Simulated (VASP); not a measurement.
# Si (P6_3/mmc) in VASP: notebook

Si is run at these levels: PBE; tasks: relaxation of cell and atoms.

Everything below comes from runs of VASP 6.6.1. Logs are shortened: lines on timing, memory, paths and dates and some standing lists are left out, and cuts for length are marked.

## (1) The cell of the first run

The structure is hexagonal, space group P6_3/mmc (No. 194). The conventional cell has a = 2.444 Å, b = 2.444 Å, c = 4.152 Å, α = 90.00°, β = 90.00°, γ = 120.00°. Si (site symmetry -6m2) has 12 Si at 2.44 to 2.51 Å within 3.2 Å.

## (2) Relaxation of cell and atoms, PBE, target pressure 30 GPa, at which the enthalpy is minimised

INCAR

```
PREC     = Accurate       # precision mode
ENCUT    = 600            # plane-wave cutoff, eV
EDIFF    = 1E-7           # SCF threshold, eV
ISMEAR   = 1              # smearing method
SIGMA    = 0.15           # smearing width, eV
LREAL    = False          # projectors in reciprocal space
LASPH    = True           # aspherical terms in the spheres
NELM     = 60             # most SCF steps
ALGO     = Normal         # electronic algorithm
ISIF     = 3              # what is computed and relaxed
LWAVE    = False          # write WAVECAR
LCHARG   = False          # write CHGCAR
GGA      = PE             # functional
IBRION   = 2              # ionic algorithm
NSW      = 80             # ionic steps
EDIFFG   = -0.01          # ionic threshold
PSTRESS  = 300.0
```

KPOINTS

```
regular mesh
0
Gamma
  15 15 8
```

POSCAR

```
Si
1.0
    2.4440000000      0.0000000000      0.0000000000
   -1.2220000000      2.1165700000      0.0000000000
    0.0000000000      0.0000000000      4.1520000000
Si
2
Direct
    0.3333333333      0.6666666667      0.2500000000
    0.6666666667      0.3333333333      0.7500000000
```

Potentials or basis: VASP PAW PBE potentials, release 64 (Si).

Run with:

```console
$ cat potpaw_PBE.64/Si/POTCAR > POTCAR
$ mpirun -np 1 vasp_std > vasp.out
```

OUTCAR:

```text
PREC = Accurate
   ENCUT = 600
   EDIFF = 1E-7
   ISMEAR = 1
   LREAL = False
   LASPH = True
   NELM = 60
   ISIF = 3
   GGA = PE
   IBRION = 2
   NSW = 80
   EDIFFG = -0.01
   PSTRESS = 300.0

 ion  position               nearest neighbor table
   1  0.333  0.667  0.250-   2 2.51   2 2.51   2 2.51   2 2.51   2 2.51   2 2.51
   2  0.667  0.333  0.750-   1 2.51   1 2.51   1 2.51   1 2.51   1 2.51   1 2.51

  LATTYP: Found a hexagonal cell.
 ALAT       =     2.4440000000
 C/A-ratio  =     1.6988543372

  Lattice vectors:

 A1 = (   2.4440000000,   0.0000000000,   0.0000000000)
 A2 = (  -1.2220000000,   2.1165700000,   0.0000000000)
 A3 = (   0.0000000000,   0.0000000000,   4.1520000000)

Analysis of symmetry for initial positions (statically):
=====================================================================
 Subroutine PRICEL returns:
 Original cell was already a primitive cell.

 Routine SETGRP: Setting up the symmetry group for a
 hexagonal supercell.

 Subroutine GETGRP returns: Found 24 space group operations
 (whereof 12 operations were pure point group operations)
 out of a pool of 24 trial point group operations.

The static configuration has the point symmetry D_3d.
 The point group associated with its full space group is D_6h.

Analysis of symmetry for dynamics (positions and initial velocities):
=====================================================================
 Subroutine PRICEL returns:
 Original cell was already a primitive cell.

 Routine SETGRP: Setting up the symmetry group for a
 hexagonal supercell.

 Subroutine GETGRP returns: Found 24 space group operations
 (whereof 12 operations were pure point group operations)
 out of a pool of 24 trial point group operations.

The dynamic configuration has the point symmetry D_3d.
 The point group associated with its full space group is D_6h.

 Subroutine INISYM returns: Found 24 space group operations
 (whereof 12 operations are pure point group operations),
 and found     1 'primitive' translations

----------------------------------------------------------------------------------------

                                     Primitive cell

  volume of cell :      21.4779

  direct lattice vectors                    reciprocal lattice vectors
     2.444000000  0.000000000  0.000000000     0.409165303  0.236231261  0.000000000
    -1.222000000  2.116570000  0.000000000     0.000000000  0.472462522  0.000000000
     0.000000000  0.000000000  4.152000000     0.000000000  0.000000000  0.240847784

  length of vectors
     2.444000000  2.444003389  4.152000000     0.472463177  0.472462522  0.240847784

  position of ions in fractional coordinates (direct lattice)
     0.333333333  0.666666667  0.250000000
     0.666666667  0.333333333  0.750000000

  ion indices of the primitive-cell ions
   primitive index   ion index
                 1           1
                 2           2

----------------------------------------------------------------------------------------

 KPOINTS: regular mesh

Automatic generation of k-mesh.
 Grid dimensions read from file:
 generate k-points for:   15   15    8

 Generating k-lattice:

  Cartesian coordinates                     Fractional coordinates (reciprocal lattice)
     0.027277687  0.015748751  0.000000000     0.066666667  0.000000000  0.000000000
     0.000000000  0.031497501  0.000000000     0.000000000  0.066666667  0.000000000
     0.000000000  0.000000000  0.030105973     0.000000000  0.000000000  0.125000000

  Length of vectors
     0.031497545  0.031497501  0.030105973

  Shift w.r.t. Gamma in fractional coordinates (k-lattice)
     0.000000000  0.000000000  0.000000000

 Subroutine IBZKPT returns following result:
 ===========================================

 Found    135 irreducible k-points:

 Following reciprocal coordinates:
            Coordinates               Weight
  0.000000  0.000000  0.000000      1.000000
  0.066667  0.000000  0.000000      6.000000
  0.133333  0.000000  0.000000      6.000000
  0.200000  0.000000  0.000000      6.000000
  0.266667  0.000000  0.000000      6.000000
  0.333333 -0.000000  0.000000      6.000000
[... 16 lines left out ...]
  0.333333  0.200000  0.000000     12.000000
  0.400000  0.200000  0.000000      6.000000
 [... further k-points ...]
   k-points           NKPTS =    135   k-points in BZ     NKDIM =    135   number of bands    NBANDS=      8
   number of dos      NEDOS =    301   number of ions     NIONS =      2
   total plane-waves  NPLWV =  14400
   dimension x,y,z NGX =    20 NGY =   20 NGZ =   36
   dimension x,y,z NGXF=    40 NGYF=   40 NGZF=   72
   ions per type =               2
   NGX,Y,Z   is equivalent  to a cutoff of  13.60, 13.60, 14.41 a.u.
   NGXF,Y,Z  is equivalent  to a cutoff of  27.21, 27.21, 28.83 a.u.
 SYSTEM =  unknown system
   PREC   = accura    normal or accurate (medium, high low for compatibility)
   ISTART =      0    job   : 0-new  1-cont  2-samecut
   ICHARG =      2    charge: 1-file 2-atom 10-const
   ISPIN  =      1    spin polarized calculation?
   LNONCOLLINEAR =      F non collinear calculations
   LSORBIT =      F    spin-orbit coupling
   LASPH  =      T    aspherical Exc in radial PAW
   ENCUT  =  600.0 eV  44.10 Ry    6.64 a.u.   4.88  4.88  8.29*2*pi/ulx,y,z
   NELM   =     60;   NELMIN=  2; NELMDL= -5     # of ELM steps
   EDIFF  = 0.1E-06   stopping-criterion for ELM
   LREAL  =      F    real-space projection
   EDIFFG = -.1E-01   stopping-criterion for IOM
   NSW    =     80    number of steps for IOM
   IBRION =      2    ionic relax: 0-MD 1-quasi-New 2-CG
   NFREE  =      1    steps in history (QN), initial steepest desc. (CG)
   ISIF   =      3    stress and relaxation
   ISYM   =      2    0-nonsym 1-usesym 2-fastsym
   POTIM  = 0.5000    time-step for ionic-motion
   TEBEG  =    0.0;   TEEND  =   0.0 temperature during run
   PSTRESS=  300.0 pullay stress
   NELECT =       8.0000    total number of electrons
   NUPDOWN=      -1.0000    fix difference up-down
   EMIN   =  10.00;   EMAX   =-10.00  energy-range for DOS
   EFERMI =   0.00;   METHOD = LEGACY
   ISMEAR =     1;   SIGMA  =   0.15  broadening in eV -4-tet -1-fermi 0-gaus
   EFERMI_NEDOS =   21; number of points for ismear=-14 and -15
   IALGO  =     38    algorithm
   IMIX   =      4    mixing-type and parameters
     AMIX     =   0.40;   BMIX     =  1.00
     AMIX_MAG =   1.60;   BMIX_MAG =  1.00
  volume/ion in A,a.u.               =      10.74        72.47
  Fermi-wavevector in a.u.,A,eV,Ry     =   1.177898  2.225905 18.877325  1.387444
  Thomas-Fermi vector in A             =   2.314237
   LORBIT       =      0    0 simple, 1 ext, 2 COOP (PROOUT), +10 PAW based schemes
   GGA     = PE    functional components
   LHFCALC =     F    Hartree Fock is set to
   AEXX    =    0.0000 exact exchange contribution
   IVDW    =     0    specifies the selected vdW correction
   LEPSILON=     F    determine dielectric tensor
   LRPA    =     F    only Hartree local field effects (RPA)
 conjugate gradient relaxation of ions
 non-spin polarized calculation
 Methfessel and Paxton  Order N= 1 SIGMA  =   0.15
  energy-cutoff  :      600.00
  volume of cell :       21.48
 maximum number of plane-waves:       741
 NGX is ok and might be reduce to    20
   NGX =  9   NGY =  9   NGZ = 17

--------------------------------------- Ionic step        1  -------------------------------------------

 number of electron       7.9999999 magnetization

 Free energy of the ion-electron system (eV)
  ---------------------------------------------------
  ext. energy  EPLUGINS =         0.00000000
  ---------------------------------------------------
  free energy    TOTEN  =        -9.00143193 eV

  energy without entropy =       -9.00287186  energy(sigma->0) =       -9.00191191

------------------------ aborting loop because EDIFF is reached ----------------------------------------

  FORCE on cell =-STRESS in cart. coord.  units (eV):
  Direction    XX          YY          ZZ          XY          YZ          ZX
  --------------------------------------------------------------------------------------
  -------------------------------------------------------------------------------------
  Total        6.5847501      6.5847745      6.5556604      0.0000000      0.0000000      0.0000000
  in kB      491.2003860    491.2022023    489.0303874      0.0000000      0.0000000      0.0000000
  external PRESSURE =     190.4776586 kB  Pullay stress =     300.0000000 kB
[... 289 lines left out ...]
  enthalpy is  TOTEN    =        -5.0761277415 eV   P V=        4.3509489928

--------------------------------------- Ionic step        9  -------------------------------------------

 number of electron       8.0000000 magnetization

 Free energy of the ion-electron system (eV)
  ---------------------------------------------------
  ext. energy  EPLUGINS =         0.00000000
  ---------------------------------------------------
  free energy    TOTEN  =        -9.42004153 eV

  energy without entropy =       -9.42108878  energy(sigma->0) =       -9.42039061

 E-fermi :  13.2867     XC(G=0): -12.1100

 val. band max:       13.2471509287   @ k =   0.3333   0.1333   0.1250
 cond. band min:      13.3058245412   @ k =   0.2667   0.2667   0.2500
 fundamental gap:      0.0586736124
 Fermi energy:        13.2867004708

 k-point     1 :       0.0000    0.0000    0.0000
  band No.  band energies     occupation
      1      -3.3066      2.00000
      2       4.4979      2.00000
      3       4.6935      2.00000
      4      23.9836      0.00000
      5      23.9837      0.00000
      6      24.7038      0.00000
      7      24.7039      0.00000
      8      25.0128      0.00000
[... 243 lines left out ...]
 k-point    24 :       0.4000    0.2000    0.0000
  band No.  band energies     occupation
      1       4.9509      2.00000
      2       5.2076      2.00000
      3      10.6395      2.00000
      4      12.1110      2.00000
      5      12.2338      2.00000
      6      13.4025      0.03509
      7      13.8356     -0.00000
      8      18.5419      0.00000

 [... further k-points ...]
[... 5 lines left out ...]
  --------------------------------------------------------------------------------------
  -------------------------------------------------------------------------------------
  Total        4.3472017      4.3472257      4.3497501     -0.0000000     -0.0000000      0.0000000
  in kB      300.2296966    300.2313527    300.4056966     -0.0000000     -0.0000000      0.0000000
  external PRESSURE =       0.2889153 kB  Pullay stress =     300.0000000 kB
[... 17 lines left out ...]
  FREE ENERGIE OF THE ION-ELECTRON SYSTEM (eV)
  ---------------------------------------------------
  free  energy   TOTEN  =        -9.4200415299 eV

  energy  without entropy=       -9.4210887777  energy(sigma->0) =       -9.42039061

  enthalpy is  TOTEN    =        -5.0761657257 eV   P V=        4.3438758042

 reached required accuracy - stopping structural energy minimisation
```

It took 2.2 min on 1 thread of Intel Xeon 8259CL, shared host; peak memory 0.15 GiB.

Results:

| Quantity | Value |
| --- | --- |
| Free energy | -9.4200 eV |
| Relaxed volume | 11.60 Å³/atom |
| Relaxed cell | a = 2.512 Å, b = 2.512 Å, c = 4.245 Å, α = 90.00°, β = 90.00°, γ = 120.00° |
| Space group after relaxing (to 0.05 Å) | P6_3/mmc (No. 194) |
| Energy change on relaxing (the enthalpy is what falls) | -209.3 meV/atom |
| Ionic steps | 9 |
| Pressure after relaxing | 30.0 GPa |
| Band gap on the k mesh | zero (band 4 reaches 23.98 eV, above the bottom of band 5 at 9.38 eV) |

Step by step:
| step | energy change (eV) | largest force (eV/Å) | pressure (GPa) | volume (Å³) |
| --- | --- | --- | --- | --- |
| 1 | 0.0000 | 0.0000 | 49.05 | 21.48 |
| 2 | -0.7346 | 0.0000 | 12.22 | 25.70 |
| 3 | -0.4252 | 0.0000 | 29.62 | 23.24 |
| 4 | -0.4182 | 0.0000 | 29.96 | 23.20 |
| 5 | -0.4116 | 0.0000 | 30.29 | 23.16 |
| 6 | -0.4130 | 0.0000 | 30.30 | 23.17 |
| 7 | -0.4132 | 0.0000 | 30.30 | 23.17 |
| 8 | -0.4256 | 0.0000 | 29.69 | 23.24 |
| 9 | -0.4186 | 0.0000 | 30.03 | 23.20 |

Final structure:
```
CELL_PARAMETERS angstrom
2.51216 0.00000 0.00000
-1.25608 2.17560 0.00000
0.00000 0.00000 4.24462
ATOMIC_POSITIONS crystal
Si 0.33333 0.66667 0.25000
Si 0.66667 0.33333 0.75000
```

Levels at points of the mesh, in eV from the Fermi level:
| k point | band 1 | band 2 | band 3 | band 4 | band 5 | band 6 | band 7 | band 8 |
| --- | --- | --- | --- | --- | --- | --- | --- | --- |
| (0.00, 0.00, 0.00) | -16.59 | -8.79 | -8.59 | 10.70 | 10.70 | 11.42 | 11.42 | 11.73 |
| (0.00, 0.00, 0.50) | -14.59 | -14.59 | 0.74 | 0.74 | 12.27 | 12.27 | 12.27 | 12.27 |

Caveat: the cell is relaxed towards a set pressure, so the enthalpy falls and the energy may rise. PBE usually gives volumes a little too large and moduli too small.

## (3) Relaxation of cell and atoms, PBE, target pressure 40 GPa, at which the enthalpy is minimised

INCAR

```
SYSTEM = Si
ALGO = Normal
EDIFF = 1E-6
EDIFFG = -0.01
ENCUT = 600
GGA = PE
IBRION = 2
ISIF = 3
ISMEAR = 1
LASPH = .TRUE.
LCHARG = .FALSE.
LREAL = .FALSE.
LWAVE = .FALSE.
NELM = 100
NSW = 80
PREC = Accurate
PSTRESS = 400.0
SIGMA = 0.15
```

KPOINTS

```
k-points
0
G
  15 15 8
  0 0 0
```

POSCAR is that of step 2.

Potentials or basis: VASP PAW PBE potentials, release 64 (Si).

Run with:

```console
$ cat potpaw_PBE.64/Si/POTCAR > POTCAR
$ mpirun -np 1 vasp_std > vasp.out
```

OUTCAR:

```text
SYSTEM = Si
   EDIFF = 1E-6
   EDIFFG = -0.01
   ENCUT = 600
   GGA = PE
   IBRION = 2
   ISIF = 3
   ISMEAR = 1
   LASPH = .TRUE.
   LREAL = .FALSE.
   NELM = 100
   NSW = 80
   PREC = Accurate
   PSTRESS = 400.0

 ion  position               nearest neighbor table
   1  0.333  0.667  0.250-   2 2.51   2 2.51   2 2.51   2 2.51   2 2.51   2 2.51
   2  0.667  0.333  0.750-   1 2.51   1 2.51   1 2.51   1 2.51   1 2.51   1 2.51

  LATTYP: Found a hexagonal cell.
 ALAT       =     2.4440000000
 C/A-ratio  =     1.6988543372

  Lattice vectors:

 A1 = (   2.4440000000,   0.0000000000,   0.0000000000)
 A2 = (  -1.2220000000,   2.1165700000,   0.0000000000)
 A3 = (   0.0000000000,   0.0000000000,   4.1520000000)

Analysis of symmetry for initial positions (statically):
=====================================================================
 Subroutine PRICEL returns:
 Original cell was already a primitive cell.

 Routine SETGRP: Setting up the symmetry group for a
 hexagonal supercell.

 Subroutine GETGRP returns: Found 24 space group operations
 (whereof 12 operations were pure point group operations)
[... 172 lines left out ...]
  FORCE on cell =-STRESS in cart. coord.  units (eV):
  Direction    XX          YY          ZZ          XY          YZ          ZX
  --------------------------------------------------------------------------------------
  -------------------------------------------------------------------------------------
  Total        6.5848026      6.5848269      6.5557754      0.0000000      0.0000000      0.0000000
  in kB      491.2042979    491.2061142    489.0389709      0.0000000      0.0000000      0.0000000
  external PRESSURE =      90.4831277 kB  Pullay stress =     400.0000000 kB
[... 139 lines left out ...]
--------------------------------------- Ionic step        5  -------------------------------------------

 number of electron       8.0000000 magnetization

 Free energy of the ion-electron system (eV)
  ---------------------------------------------------
  ext. energy  EPLUGINS =         0.00000000
  ---------------------------------------------------
  free energy    TOTEN  =        -9.20580183 eV

  energy without entropy =       -9.20706635  energy(sigma->0) =       -9.20622334

 E-fermi :  13.9488     XC(G=0): -12.2947

 val. band max:       13.9410112806   @ k =   0.2667   0.0000   0.2500
 cond. band min:      13.9592792550   @ k =   0.4000   0.2000   0.0000
 fundamental gap:      0.0182679744
 Fermi energy:        13.9488222352

 k-point     1 :       0.0000    0.0000    0.0000
  band No.  band energies     occupation
      1      -3.0862      2.00000
      2       4.9661      2.00000
      3       5.0331      2.00000
      4      25.1389      0.00000
      5      25.1390      0.00000
      6      25.6732      0.00000
      7      25.6733      0.00000
      8      25.7780      0.00000
[... 243 lines left out ...]
 k-point    24 :       0.4000    0.2000    0.0000
  band No.  band energies     occupation
      1       5.4505      2.00000
      2       5.6284      2.00000
      3      11.1952      2.00000
      4      12.7172      2.00000
      5      12.8939      2.00000
      6      13.9593      0.88232
      7      14.8095     -0.00000
      8      19.5303      0.00000

 [... further k-points ...]
[... 5 lines left out ...]
  --------------------------------------------------------------------------------------
  -------------------------------------------------------------------------------------
  Total        5.5586131      5.5586416      5.5516372     -0.0000000      0.0000000      0.0000000
  in kB      400.9015685    400.9036210    400.3984460     -0.0000000      0.0000000      0.0000000
  external PRESSURE =       0.7345452 kB  Pullay stress =     400.0000000 kB
[... 21 lines left out ...]
  energy  without entropy=       -9.2070663496  energy(sigma->0) =       -9.20622334

  enthalpy is  TOTEN    =        -3.6596892231 eV   P V=        5.5461126058

 reached required accuracy - stopping structural energy minimisation
```

OSZICAR:

```text
N       E                     dE             d eps       ncg     rms          rms(c)
DAV:   1     0.803650757896E+01    0.80365E+01   -0.41558E+03  2160   0.975E+02
DAV:   2    -0.890541159248E+01   -0.16942E+02   -0.16334E+02  3240   0.888E+01
[... 28 lines left out ...]
   4 F= -.36596359E+01 E0= -.36600814E+01  d E =-.203741E-01
       N       E                     dE             d eps       ncg     rms          rms(c)
DAV:   1    -0.920582675378E+01   -0.42186E-03   -0.22461E-03  2984   0.287E-01    0.281E-02
DAV:   2    -0.920580972069E+01    0.17033E-04   -0.32869E-05  2456   0.502E-02    0.151E-02
DAV:   3    -0.920580175291E+01    0.79678E-05   -0.19005E-05  2824   0.264E-02    0.115E-03
DAV:   4    -0.920580182885E+01   -0.75933E-07   -0.54316E-07  1264   0.675E-03
   5 F= -.36596892E+01 E0= -.36601107E+01  d E =-.533353E-04
```

It took 62 s on 1 thread of Intel Xeon 8259CL, shared host; peak memory 0.15 GiB.

Results:

| Quantity | Value |
| --- | --- |
| Free energy | -9.2058 eV |
| Relaxed volume | 11.11 Å³/atom |
| Relaxed cell | a = 2.473 Å, b = 2.473 Å, c = 4.193 Å, α = 90.00°, β = 90.00°, γ = 120.00° |
| Space group after relaxing (to 0.05 Å) | P6_3/mmc (No. 194) |
| Energy change on relaxing (the enthalpy is what falls) | -102.2 meV/atom |
| Ionic steps | 5 |
| Pressure after relaxing | 40.1 GPa |
| Band gap on the k mesh | zero (band 4 reaches 25.14 eV, above the bottom of band 5 at 10.14 eV) |

The path:
```tsv
step	energy change (eV)	largest force (eV/Å)	pressure (GPa)	volume (Å³)
1	0.0000	0.0000	49.05	21.48
2	-0.4581	0.0000	27.99	23.42
3	-0.2078	0.0000	39.89	22.23
4	-0.2040	0.0000	40.04	22.21
5	-0.2044	0.0000	40.07	22.21
```

Final structure:
```cif
data_structure
_symmetry_space_group_name_H-M 'P 1'
_symmetry_Int_Tables_number 1
_cell_length_a 2.4734
_cell_length_b 2.4734
_cell_length_c 4.1930
_cell_angle_alpha 90.000
_cell_angle_beta 90.000
_cell_angle_gamma 120.000
_cell_volume 22.21
loop_
_atom_site_label
_atom_site_type_symbol
_atom_site_fract_x
_atom_site_fract_y
_atom_site_fract_z
_atom_site_occupancy
Si1 Si 0.33333 0.66667 0.25000 1
Si2 Si 0.66667 0.33333 0.75000 1
```

Levels at points of the mesh, in eV from the Fermi level:
```csv
k point,band 2,band 3,band 4,band 5,band 6,band 7
"(0.00, 0.00, 0.00)",-8.98,-8.92,11.19,11.19,11.72,11.72
"(0.00, 0.00, 0.50)",-14.98,0.69,0.69,12.67,12.67,12.67
```

Caveat: the cell is relaxed towards a set pressure, so the enthalpy falls and the energy may rise.
